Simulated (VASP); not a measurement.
# What spin-orbit coupling changes in ZrO2 (Cubic zirconia), part 2 of 4

Aim: run bands, DOS and a relaxation of ZrO2 (Cubic zirconia) twice, without and with spin-orbit coupling. All runs use r2SCAN. The start is a cell from a database of measured crystal structures.

VASP 6.6.1, plane waves and PAW; the level of theory is named at each step.

So far, gap on the k-mesh (eV): step 2 (reference run) 4.00.

The database entry behind the starting cell differs from later determinations by our own check (about 0.5 % short), so it need not match the best structure at ambient conditions.

## (3) Band structure (r2SCAN)

Level of this step: r2SCAN; plane waves and PAW (Zr_sv, O) (VASP).

The mesh alone shows little of the dispersion and can miss band extrema, so KPOINTS_OPT adds a path through the symmetry points after the self-consistent cycle.

INCAR reads:

```
SYSTEM = ZrO2
PREC = Accurate
ENCUT = 520
EDIFF = 1E-06
NELM = 100
ISMEAR = -1
SIGMA = 0.05
LREAL = .FALSE.
ALGO = Normal
METAGGA = R2SCAN
LASPH = .TRUE.
NBANDS = 25
LORBIT = 11
LWAVE = .FALSE.
LCHARG = .FALSE.
KPAR = 4
```

POSCAR reads:

```
ZrO2
1.0
    0.0000000000      2.5350000000      2.5350000000
    2.5350000000      0.0000000000      2.5350000000
    2.5350000000      2.5350000000      0.0000000000
Zr O
1 2
Direct
    0.0000000000      0.0000000000      0.0000000000
    0.2500000000      0.2500000000      0.2500000000
    0.7500000000      0.7500000000      0.7500000000
```

KPOINTS reads:

```
Automatic mesh
0
Gamma
7 7 7
0 0 0
```

KPOINTS_OPT reads:

```
Line mode
16
Line-mode
Reciprocal
  0.00000000   0.00000000   0.00000000 GAMMA
  0.50000000   0.00000000   0.50000000 X

  0.50000000   0.00000000   0.50000000 X
  0.50000000   0.25000000   0.75000000 W

  0.50000000   0.25000000   0.75000000 W
  0.37500000   0.37500000   0.75000000 K

  0.37500000   0.37500000   0.75000000 K
  0.00000000   0.00000000   0.00000000 GAMMA

  0.00000000   0.00000000   0.00000000 GAMMA
  0.50000000   0.50000000   0.50000000 L

  0.50000000   0.50000000   0.50000000 L
  0.62500000   0.25000000   0.62500000 U

  0.62500000   0.25000000   0.62500000 U
  0.50000000   0.25000000   0.75000000 W

  0.50000000   0.25000000   0.75000000 W
  0.50000000   0.50000000   0.50000000 L

  0.50000000   0.50000000   0.50000000 L
  0.37500000   0.37500000   0.75000000 K

  0.62500000   0.25000000   0.62500000 U
  0.50000000   0.00000000   0.50000000 X
```

The projector-augmented-wave data sets are Zr_sv and O (PBE family, release 64).

Launch:

```bash
$ mpirun -np 4 vasp_std
```

What it wrote:

```text
[banner, memory and clock lines left out]
running    4 mpi-ranks, on    1 nodes
 distrk:  each k-point on    1 cores,    4 groups
 distr:  one band on    1 cores,    1 groups

 POSCAR found type information on POSCAR ZrO
 POSCAR found :  2 types and       3 ions
 [... a notice as in an earlier step ...]

 LDA part: xc-table for (None), standard interpolation
 POSCAR, INCAR and KPOINTS ok, starting setup
 FFT: planning ... GRIDC
 FFT: planning ... GRID_SOFT
 FFT: planning ... GRID
 WAVECAR not read
 entering main loop
       N       E                     dE             d eps       ncg     rms          rms(c)
DAV:   1     0.149442008940E+03    0.14944E+03   -0.13901E+04  1000   0.101E+03
DAV:   2    -0.537241790667E+02   -0.20317E+03   -0.19559E+03  1225   0.296E+02
DAV:   3    -0.617241549370E+02   -0.80000E+01   -0.78970E+01  1456   0.528E+01
DAV:   4    -0.618536427713E+02   -0.12949E+00   -0.12935E+00  1135   0.614E+00
DAV:   5    -0.618557348961E+02   -0.20921E-02   -0.20920E-02  1259   0.638E-01    0.256E+01
DAV:   6    -0.456434114850E+02    0.16212E+02   -0.10614E+01  1241   0.279E+01    0.713E+00
DAV:   7    -0.458328054823E+02   -0.18939E+00   -0.13832E+00  1170   0.745E+00    0.473E+00
DAV:   8    -0.458642836972E+02   -0.31478E-01   -0.31451E-01  1086   0.368E+00    0.195E+00
DAV:   9    -0.458512142346E+02    0.13069E-01   -0.71934E-02  1073   0.192E+00    0.628E-01
DAV:  10    -0.458504490076E+02    0.76523E-03   -0.74180E-03  1144   0.717E-01    0.385E-01
DAV:  11    -0.458509158921E+02   -0.46688E-03   -0.10433E-03  1138   0.265E-01    0.321E-02
DAV:  12    -0.458509138903E+02    0.20018E-05   -0.37038E-05  1217   0.427E-02    0.649E-02
DAV:  13    -0.458509145278E+02   -0.63755E-06   -0.26802E-05  1046   0.466E-02    0.229E-03
DAV:  14    -0.458509148243E+02   -0.29647E-06   -0.13412E-06  1120   0.862E-03
   1 F= -.45850915E+02 E0= -.45850915E+02  d E =-.659082E-10
 Start KPOINTS_OPT (optional k-point list driver)
k-point batch [1-20\160]
       N       E                     dE             ncg
DAV:   1     0.278843860649E+03   -0.11405E+05     1000
DAV:   2    -0.375389049561E+04   -0.40327E+04     1180
DAV:   3    -0.390384755795E+04   -0.14996E+03     1418
DAV:   4    -0.390616185032E+04   -0.23143E+01     1168
DAV:   5    -0.390618631486E+04   -0.24465E-01     1282
DAV:   6    -0.390618680368E+04   -0.48883E-03     1224
DAV:   7    -0.390618681583E+04   -0.12144E-04     1262
DAV:   8    -0.390618681618E+04   -0.34920E-06      960
[...]
k-point batch [141-160\160]
       N       E                     dE             ncg
DAV:   1     0.259391442909E+03   -0.19457E+05     1000
DAV:   2    -0.371563555360E+04   -0.39750E+04     1204
DAV:   3    -0.386906730855E+04   -0.15343E+03     1378
DAV:   4    -0.387150081366E+04   -0.24335E+01     1064
DAV:   5    -0.387155496012E+04   -0.54146E-01     1213
DAV:   6    -0.387155647876E+04   -0.15186E-02     1150
DAV:   7    -0.387155652656E+04   -0.47807E-04     1214
DAV:   8    -0.387155652814E+04   -0.15769E-05      886
DAV:   9    -0.387155652820E+04   -0.61931E-07      631
```

The job ended after 1.9 min (4 MPI ranks of AMD EPYC 7R43, shared host; peak memory 0.56 GiB).

OUTCAR, selected parts (step 3):

```text
The static configuration has the point symmetry O_h .

 Found     20 irreducible k-points:

   k-points           NKPTS =     20   k-points in BZ     NKDIM =     20   number of bands    NBANDS=     25

   NELECT =      24.0000    total number of electrons

 E-fermi :   8.0000

 k-point     1 :       0.0000    0.0000    0.0000
  band No.  band energies     occupation
    ...
      8       1.6598      2.00000
      9       1.6598      2.00000
     10       6.4951      2.00000
     11       6.4951      2.00000
     12       6.4951      2.00000
     13      10.9554      0.00000
     14      10.9554      0.00000
     15      14.3155      0.00000
     16      17.1707      0.00000
     17      17.1707      0.00000
    ...

 k-point     2 :       0.1429    0.0000    0.0000
  band No.  band energies     occupation
    ...
      8       1.8603      2.00000
      9       2.2122      2.00000
     10       6.0329      2.00000
     11       6.1557      2.00000
     12       6.1557      2.00000
     13      11.3011      0.00000
     14      11.3011      0.00000
     15      14.8410      0.00000
     16      16.5507      0.00000
     17      16.8658      0.00000
    ...

  Total        0.6945762      0.6945762      0.6945762      0.0000000      0.0000000      0.0000000
  in kB       34.1559678     34.1559678     34.1559678      0.0000000      0.0000000      0.0000000
  external PRESSURE =      34.1559678 kB  Pullay stress =       0.0000000 kB

 POSITION                                       TOTAL-FORCE (eV/Angst)
 -----------------------------------------------------------------------------------
      0.00000      0.00000      0.00000        -0.000000      0.000000     -0.000000
      1.26750      1.26750      1.26750         0.000000     -0.000000      0.000000
      3.80250      3.80250      3.80250        -0.000000      0.000000     -0.000000
 -----------------------------------------------------------------------------------
    total drift:                                0.000000      0.000000      0.000000

  FREE ENERGIE OF THE ION-ELECTRON SYSTEM (eV)
  ---------------------------------------------------
  free  energy   TOTEN  =       -45.8509148243 eV

  energy  without entropy=      -45.8509148242  energy(sigma->0) =      -45.85091482

[... 8 parts as in an earlier step ...]

[... 5 further parts left out ...]
```

This step gave:

* bands: 25
* Fermi energy: 8 eV
* pressure: 3.416 GPa
* least gap on mesh and path: 3.907 eV
* least direct gap on mesh and path: 4.319 eV
* valence top at k: 0.5, 0, 0.5
* least direct gap at k: 0.5, 0, 0.5

The electronic bands at the labelled points (eV, zero at the valence-band top; v1 is the highest filled band, c1 the lowest empty one):

```csv
point,v4,v3,v2,v1,c1,c2,c3,c4
Γ,-5.39,-0.55,-0.55,-0.55,3.91,3.91,7.27,10.12
0.53 of the way,-4.06,-2.84,-0.62,-0.62,4.62,4.73,8.47,8.47
X,-3.24,-1.54,-1.54,0.00,4.32,5.32,6.49,7.92
0.53 of the way,-2.99,-1.85,-1.46,-0.11,4.62,5.29,6.61,7.50
W,-2.44,-2.44,-1.39,-0.22,4.96,5.16,6.94,6.94
0.47 of the way,-2.79,-2.28,-1.31,-0.29,4.75,5.25,6.82,7.21
K,-3.16,-2.26,-1.23,-0.35,4.54,5.32,6.82,7.35
0.47 of the way,-2.95,-2.64,-2.26,-0.50,4.36,5.10,7.46,8.08
Γ,-5.39,-0.55,-0.55,-0.55,3.91,3.91,7.27,10.12
0.47 of the way,-4.09,-1.56,-1.25,-1.25,4.56,4.56,7.55,9.49
L,-2.61,-2.51,-1.69,-1.69,4.54,4.54,6.73,9.17
0.47 of the way,-3.42,-1.97,-1.71,-1.16,4.56,4.88,6.76,8.26
U,-3.16,-2.26,-1.23,-0.35,4.54,5.32,6.82,7.35
0.47 of the way,-2.84,-2.27,-1.29,-0.30,4.71,5.26,6.82,7.24
W,-2.44,-2.44,-1.39,-0.22,4.96,5.16,6.94,6.94
0.53 of the way,-3.40,-2.05,-1.46,-1.13,4.62,4.91,6.78,8.10
L,-2.61,-2.51,-1.69,-1.69,4.54,4.54,6.73,9.17
0.47 of the way,-3.42,-1.97,-1.71,-1.16,4.56,4.88,6.76,8.26
K,-3.16,-2.26,-1.23,-0.35,4.54,5.32,6.82,7.35
jump to U,-3.16,-2.26,-1.23,-0.35,4.54,5.32,6.82,7.35
0.47 of the way,-3.22,-1.76,-1.44,-0.08,4.46,5.32,6.56,7.68
X,-3.24,-1.54,-1.54,0.00,4.32,5.32,6.49,7.92
```

Of the projections kept (Zr, O), the largest for each band there; the rest of the weight can lie on other orbitals:

```csv
point,v4,v3,v2,v1,c1,c2,c3,c4
Γ,O 0.67,O 0.98,O 0.98,O 0.98,Zr 1.00,Zr 1.00,O 0.56,Zr 0.71
X,O 0.91,O 0.76,O 0.76,O 1.00,Zr 0.78,Zr 1.00,Zr 0.88,Zr 0.79
W,O 0.84,O 0.84,O 0.75,O 1.00,Zr 0.73,Zr 0.96,Zr 0.86,Zr 0.86
K,O 0.87,O 0.74,O 0.83,O 0.97,Zr 0.80,Zr 0.94,Zr 0.85,Zr 0.83
Γ,O 0.67,O 0.98,O 0.98,O 0.98,Zr 1.00,Zr 1.00,O 0.56,Zr 0.71
L,O 0.94,O 0.87,O 0.95,O 0.95,Zr 0.98,Zr 0.98,Zr 0.91,Zr 0.71
```

The path lowers the gap by 0.09 eV against the mesh alone, so a band edge lies off the mesh.

On this path the gap is indirect, 3.91 eV, with the valence top at X and the conduction bottom at Γ. The least direct gap is 4.32 eV.

## (4) Band structure (r2SCAN + SOC)

This step: r2SCAN, spin-orbit coupling; plane waves and PAW (Zr_sv, O) (VASP 6.6.1).

Levels along the symmetry lines show where the bands peak and cross; KPOINTS_OPT computes them in the converged potential. Spin-orbit coupling needs spinors and the noncollinear program, where each band holds one electron.

Changes to INCAR since step 3:

```diff
@@ -11,3 +11,8 @@
 LASPH = .TRUE.
-NBANDS = 25
+LNONCOLLINEAR = .TRUE.
+MAGMOM = 0 0 0 0 0 0 0 0 0
+NBANDS = 36
+GGA_COMPAT = .FALSE.
+LSORBIT = .TRUE.
+LMAXMIX = 4
 LORBIT = 11
```

POSCAR is that of step 3.

KPOINTS is that of step 3.

KPOINTS_OPT is that of step 3.

Launch:

```bash
$ mpirun -np 4 vasp_ncl
```

What it wrote:

```text
[... set-up lines as in an earlier step ...]
 entering main loop
       N       E                     dE             d eps       ncg     rms          rms(c)
DAV:   1     0.186538057437E+03    0.18654E+03   -0.13710E+04  1440   0.140E+03
DAV:   2    -0.464039363496E+02   -0.23294E+03   -0.22041E+03  1756   0.397E+02
DAV:   3    -0.611777533590E+02   -0.14774E+02   -0.14656E+02  2140   0.899E+01
DAV:   4    -0.619093593552E+02   -0.73161E+00   -0.72950E+00  2120   0.148E+01
DAV:   5    -0.619215249006E+02   -0.12166E-01   -0.12165E-01  1796   0.183E+00    0.263E+01
DAV:   6    -0.456955845024E+02    0.16226E+02   -0.11261E+01  1704   0.392E+01    0.692E+00
DAV:   7    -0.458917493094E+02   -0.19616E+00   -0.14460E+00  1648   0.102E+01    0.502E+00
DAV:   8    -0.459096627677E+02   -0.17913E-01   -0.20292E-01  1728   0.390E+00    0.245E+00
DAV:   9    -0.459143157327E+02   -0.46530E-02   -0.41171E-02  1576   0.225E+00    0.641E-01
DAV:  10    -0.459156485912E+02   -0.13329E-02   -0.10991E-02  1516   0.133E+00    0.760E-01
DAV:  11    -0.459141911354E+02    0.14575E-02   -0.24729E-03  1556   0.599E-01    0.173E-01
DAV:  12    -0.459142314244E+02   -0.40289E-04   -0.73302E-04  1800   0.230E-01    0.475E-02
DAV:  13    -0.459142166173E+02    0.14807E-04   -0.53724E-05  1812   0.654E-02    0.348E-02
DAV:  14    -0.459142004214E+02    0.16196E-04   -0.31171E-05  1496   0.448E-02    0.536E-03
DAV:  15    -0.459141996577E+02    0.76371E-06   -0.35146E-06  1608   0.139E-02
   1 F= -.45914200E+02 E0= -.45914200E+02  d E =-.172361E-10  mag=     0.0000     0.0000    -0.0000
 Start KPOINTS_OPT (optional k-point list driver)
k-point batch [1-20\160]
       N       E                     dE             ncg
DAV:   1     0.952140647922E+03   -0.91446E+04     1440
DAV:   2    -0.360096542539E+04   -0.45531E+04     1652
DAV:   3    -0.389280090590E+04   -0.29184E+03     2100
DAV:   4    -0.390741885187E+04   -0.14618E+02     1976
DAV:   5    -0.390774033709E+04   -0.32149E+00     1828
DAV:   6    -0.390774487894E+04   -0.45418E-02     1952
DAV:   7    -0.390774491693E+04   -0.37996E-04     1832
DAV:   8    -0.390774491750E+04   -0.57049E-06     1304
[...]
k-point batch [141-160\160]
       N       E                     dE             ncg
DAV:   1     0.922256770981E+03   -0.17827E+05     1440
DAV:   2    -0.357943451586E+04   -0.45017E+04     1732
DAV:   3    -0.386090895489E+04   -0.28147E+03     2044
DAV:   4    -0.387275576847E+04   -0.11847E+02     2044
DAV:   5    -0.387309340691E+04   -0.33764E+00     1820
DAV:   6    -0.387309733269E+04   -0.39258E-02     1900
DAV:   7    -0.387309737738E+04   -0.44691E-04     1920
DAV:   8    -0.387309737782E+04   -0.43718E-06     1180
```

It took 8.1 min on 4 MPI ranks; peak memory 1.1 GiB; 32 min of CPU time.

From OUTCAR (step 4):

```text
The static configuration has the point symmetry O_h .

 Found     20 irreducible k-points:

   k-points           NKPTS =     20   k-points in BZ     NKDIM =     20   number of bands    NBANDS=     36

   NELECT =      24.0000    total number of electrons

 E-fermi :   8.0700

 k-point     1 :       0.0000    0.0000    0.0000
  band No.  band energies     occupation
    ...
     20       6.4468      1.00000
     21       6.5191      1.00000
     22       6.5191      1.00000
     23       6.5191      1.00000
     24       6.5191      1.00000
     25      10.9534      0.00000
     26      10.9534      0.00000
     27      10.9534      0.00000
     28      10.9534      0.00000
     29      14.3155      0.00000
    ...

 k-point     2 :       0.1429    0.0000    0.0000
  band No.  band energies     occupation
    ...
     20       6.0240      1.00000
     21       6.1397      1.00000
     22       6.1397      1.00000
     23       6.1802      1.00000
     24       6.1802      1.00000
     25      11.2916      0.00000
     26      11.2916      0.00000
     27      11.3064      0.00000
     28      11.3064      0.00000
     29      14.8408      0.00000
    ...

  Total        0.6922078      0.6922078      0.6922078     -0.0000000      0.0000000      0.0000000
  in kB       34.0395019     34.0395019     34.0395019     -0.0000000      0.0000000      0.0000000
  external PRESSURE =      34.0395019 kB  Pullay stress =       0.0000000 kB

 POSITION                                       TOTAL-FORCE (eV/Angst)
 -----------------------------------------------------------------------------------
      0.00000      0.00000      0.00000         0.000000     -0.000000     -0.000000
      1.26750      1.26750      1.26750         0.000000      0.000000      0.000000
      3.80250      3.80250      3.80250        -0.000000     -0.000000     -0.000000
 -----------------------------------------------------------------------------------
    total drift:                                0.000000      0.000000      0.000000

  FREE ENERGIE OF THE ION-ELECTRON SYSTEM (eV)
  ---------------------------------------------------
  free  energy   TOTEN  =       -45.9141996577 eV

  energy  without entropy=      -45.9141996577  energy(sigma->0) =      -45.91419966

 Spin-Orbit-Coupling matrix elements
 Ion:    1  E_soc:     -0.1259829
 Ion:    2  E_soc:     -0.0002586
 Ion:    3  E_soc:     -0.0002586

 total charge
# of ion       s       p       d       tot
------------------------------------------
    1        2.163   6.055   1.251   9.470
    2        1.570   3.577   0.000   5.147
    3        1.570   3.577   0.000   5.147
--------------------------------------------------
tot          5.304  13.209   1.251  19.764

 magnetization (x)
# of ion       s       p       d       tot
------------------------------------------
    1       -0.000   0.000  -0.000  -0.000
    2        0.000   0.000   0.000   0.000
    3       -0.000   0.000   0.000   0.000
--------------------------------------------------
tot         -0.000   0.000  -0.000   0.000

 magnetization (y)
# of ion       s       p       d       tot
------------------------------------------
    1        0.000  -0.000   0.000  -0.000
    2       -0.000   0.000   0.000  -0.000
    3        0.000   0.000   0.000   0.000
--------------------------------------------------
tot         -0.000  -0.000   0.000  -0.000

 magnetization (z)
# of ion       s       p       d       tot
------------------------------------------
    1        0.000   0.000   0.000   0.000
    2        0.000  -0.000   0.000  -0.000
    3        0.000  -0.000   0.000  -0.000
--------------------------------------------------
tot          0.000  -0.000   0.000  -0.000

[... 7 parts as in an earlier step ...]

[... 5 further parts left out ...]
```

Numbers from this step:

| Item | Value |
| --- | --- |
| SCF cycles | 15 |
| bands | 36 |
| free energy (TOTEN) | -45.91 eV |
| Fermi energy | 8.07 eV |
| pressure | 3.404 GPa |
| least gap on mesh and path | 3.905 eV |
| least direct gap on mesh and path | 4.318 eV |

On-site spin-orbit energy by atom:

```csv
atom,on-site spin-orbit energy (eV)
Zr1,-0.126
O2,0.000
O3,0.000
```

Electronic bands along the path, in eV, zero at the valence-band top; v1 is the highest filled band, c1 the lowest empty one:

```csv
point,v4,v3,v2,v1,c1,c2,c3,c4
Γ,-0.53,-0.53,-0.53,-0.53,3.91,3.91,3.91,3.91
0.53 of the way,-0.65,-0.65,-0.59,-0.59,4.61,4.61,4.73,4.73
X,-1.52,-1.52,0.00,0.00,4.32,4.32,5.31,5.31
0.53 of the way,-1.46,-1.46,-0.11,-0.11,4.62,4.62,5.29,5.29
W,-1.39,-1.39,-0.22,-0.22,4.96,4.96,5.15,5.15
0.47 of the way,-1.31,-1.31,-0.29,-0.29,4.75,4.75,5.24,5.24
K,-1.23,-1.23,-0.35,-0.35,4.54,4.54,5.31,5.31
0.47 of the way,-2.26,-2.26,-0.50,-0.50,4.36,4.36,5.10,5.10
Γ,-0.53,-0.53,-0.53,-0.53,3.91,3.91,3.91,3.91
0.47 of the way,-1.28,-1.28,-1.23,-1.23,4.54,4.54,4.57,4.57
L,-1.73,-1.73,-1.64,-1.64,4.50,4.50,4.56,4.56
0.47 of the way,-1.71,-1.71,-1.16,-1.16,4.55,4.55,4.88,4.88
U,-1.23,-1.23,-0.35,-0.35,4.54,4.54,5.31,5.31
0.47 of the way,-1.29,-1.29,-0.30,-0.30,4.71,4.71,5.26,5.26
W,-1.39,-1.39,-0.22,-0.22,4.96,4.96,5.15,5.15
0.53 of the way,-1.46,-1.46,-1.13,-1.13,4.62,4.62,4.91,4.91
L,-1.73,-1.73,-1.64,-1.64,4.50,4.50,4.56,4.56
0.47 of the way,-1.71,-1.71,-1.16,-1.16,4.55,4.55,4.88,4.88
K,-1.23,-1.23,-0.35,-0.35,4.54,4.54,5.31,5.31
jump to U,-1.23,-1.23,-0.35,-0.35,4.54,4.54,5.31,5.31
0.47 of the way,-1.44,-1.44,-0.08,-0.08,4.46,4.46,5.31,5.31
X,-1.52,-1.52,0.00,0.00,4.32,4.32,5.31,5.31
```

Of the projections kept (Zr, O), the largest for each band there; the rest of the weight can lie on other orbitals:

```csv
point,v4,v3,v2,v1,c1,c2,c3,c4
Γ,O 0.98,O 0.98,O 0.98,O 0.98,Zr 1.00,Zr 1.00,Zr 1.00,Zr 1.00
X,O 0.76,O 0.76,O 1.00,O 1.00,Zr 0.78,Zr 0.78,Zr 1.00,Zr 1.00
W,O 0.75,O 0.75,O 1.00,O 1.00,Zr 0.73,Zr 0.73,Zr 0.96,Zr 0.96
K,O 0.83,O 0.83,O 0.97,O 0.97,Zr 0.80,Zr 0.80,Zr 0.94,Zr 0.94
Γ,O 0.98,O 0.98,O 0.98,O 0.98,Zr 1.00,Zr 1.00,Zr 1.00,Zr 1.00
L,O 0.95,O 0.95,O 0.95,O 0.95,Zr 0.98,Zr 0.98,Zr 0.98,Zr 0.98
```

The gap is 3.91 eV, indirect, from X to Γ. Spin-orbit coupling moves it by -0.00 eV. The run took 4.2 times the core time, with 36 spinor bands against 25. The valence top at Γ, threefold or sixfold with spin, splits into a fourfold and a twofold level, 0.07 eV apart.

(Continued in part 3 of 4.)

[Lines on the potential files, build, host, timing and source positions are cut from VASP's logs without a mark.]

[Logs are printed without paths, hosts, clocks, repeated set-up lines and the standing remarks that a program may print on its own settings, such as how far it seeks lower states.]

[Hosts, paths, dates, database ids (printed as entryN), source tags and the programs' standing remarks are cut or masked in the printed files.]

[A measured line is paired with the nearest computed mode of its activity, which favours agreement.]

[In band tables of VASP the shares of atoms and orbitals are scaled to a sum of 1 inside the atoms' spheres.]
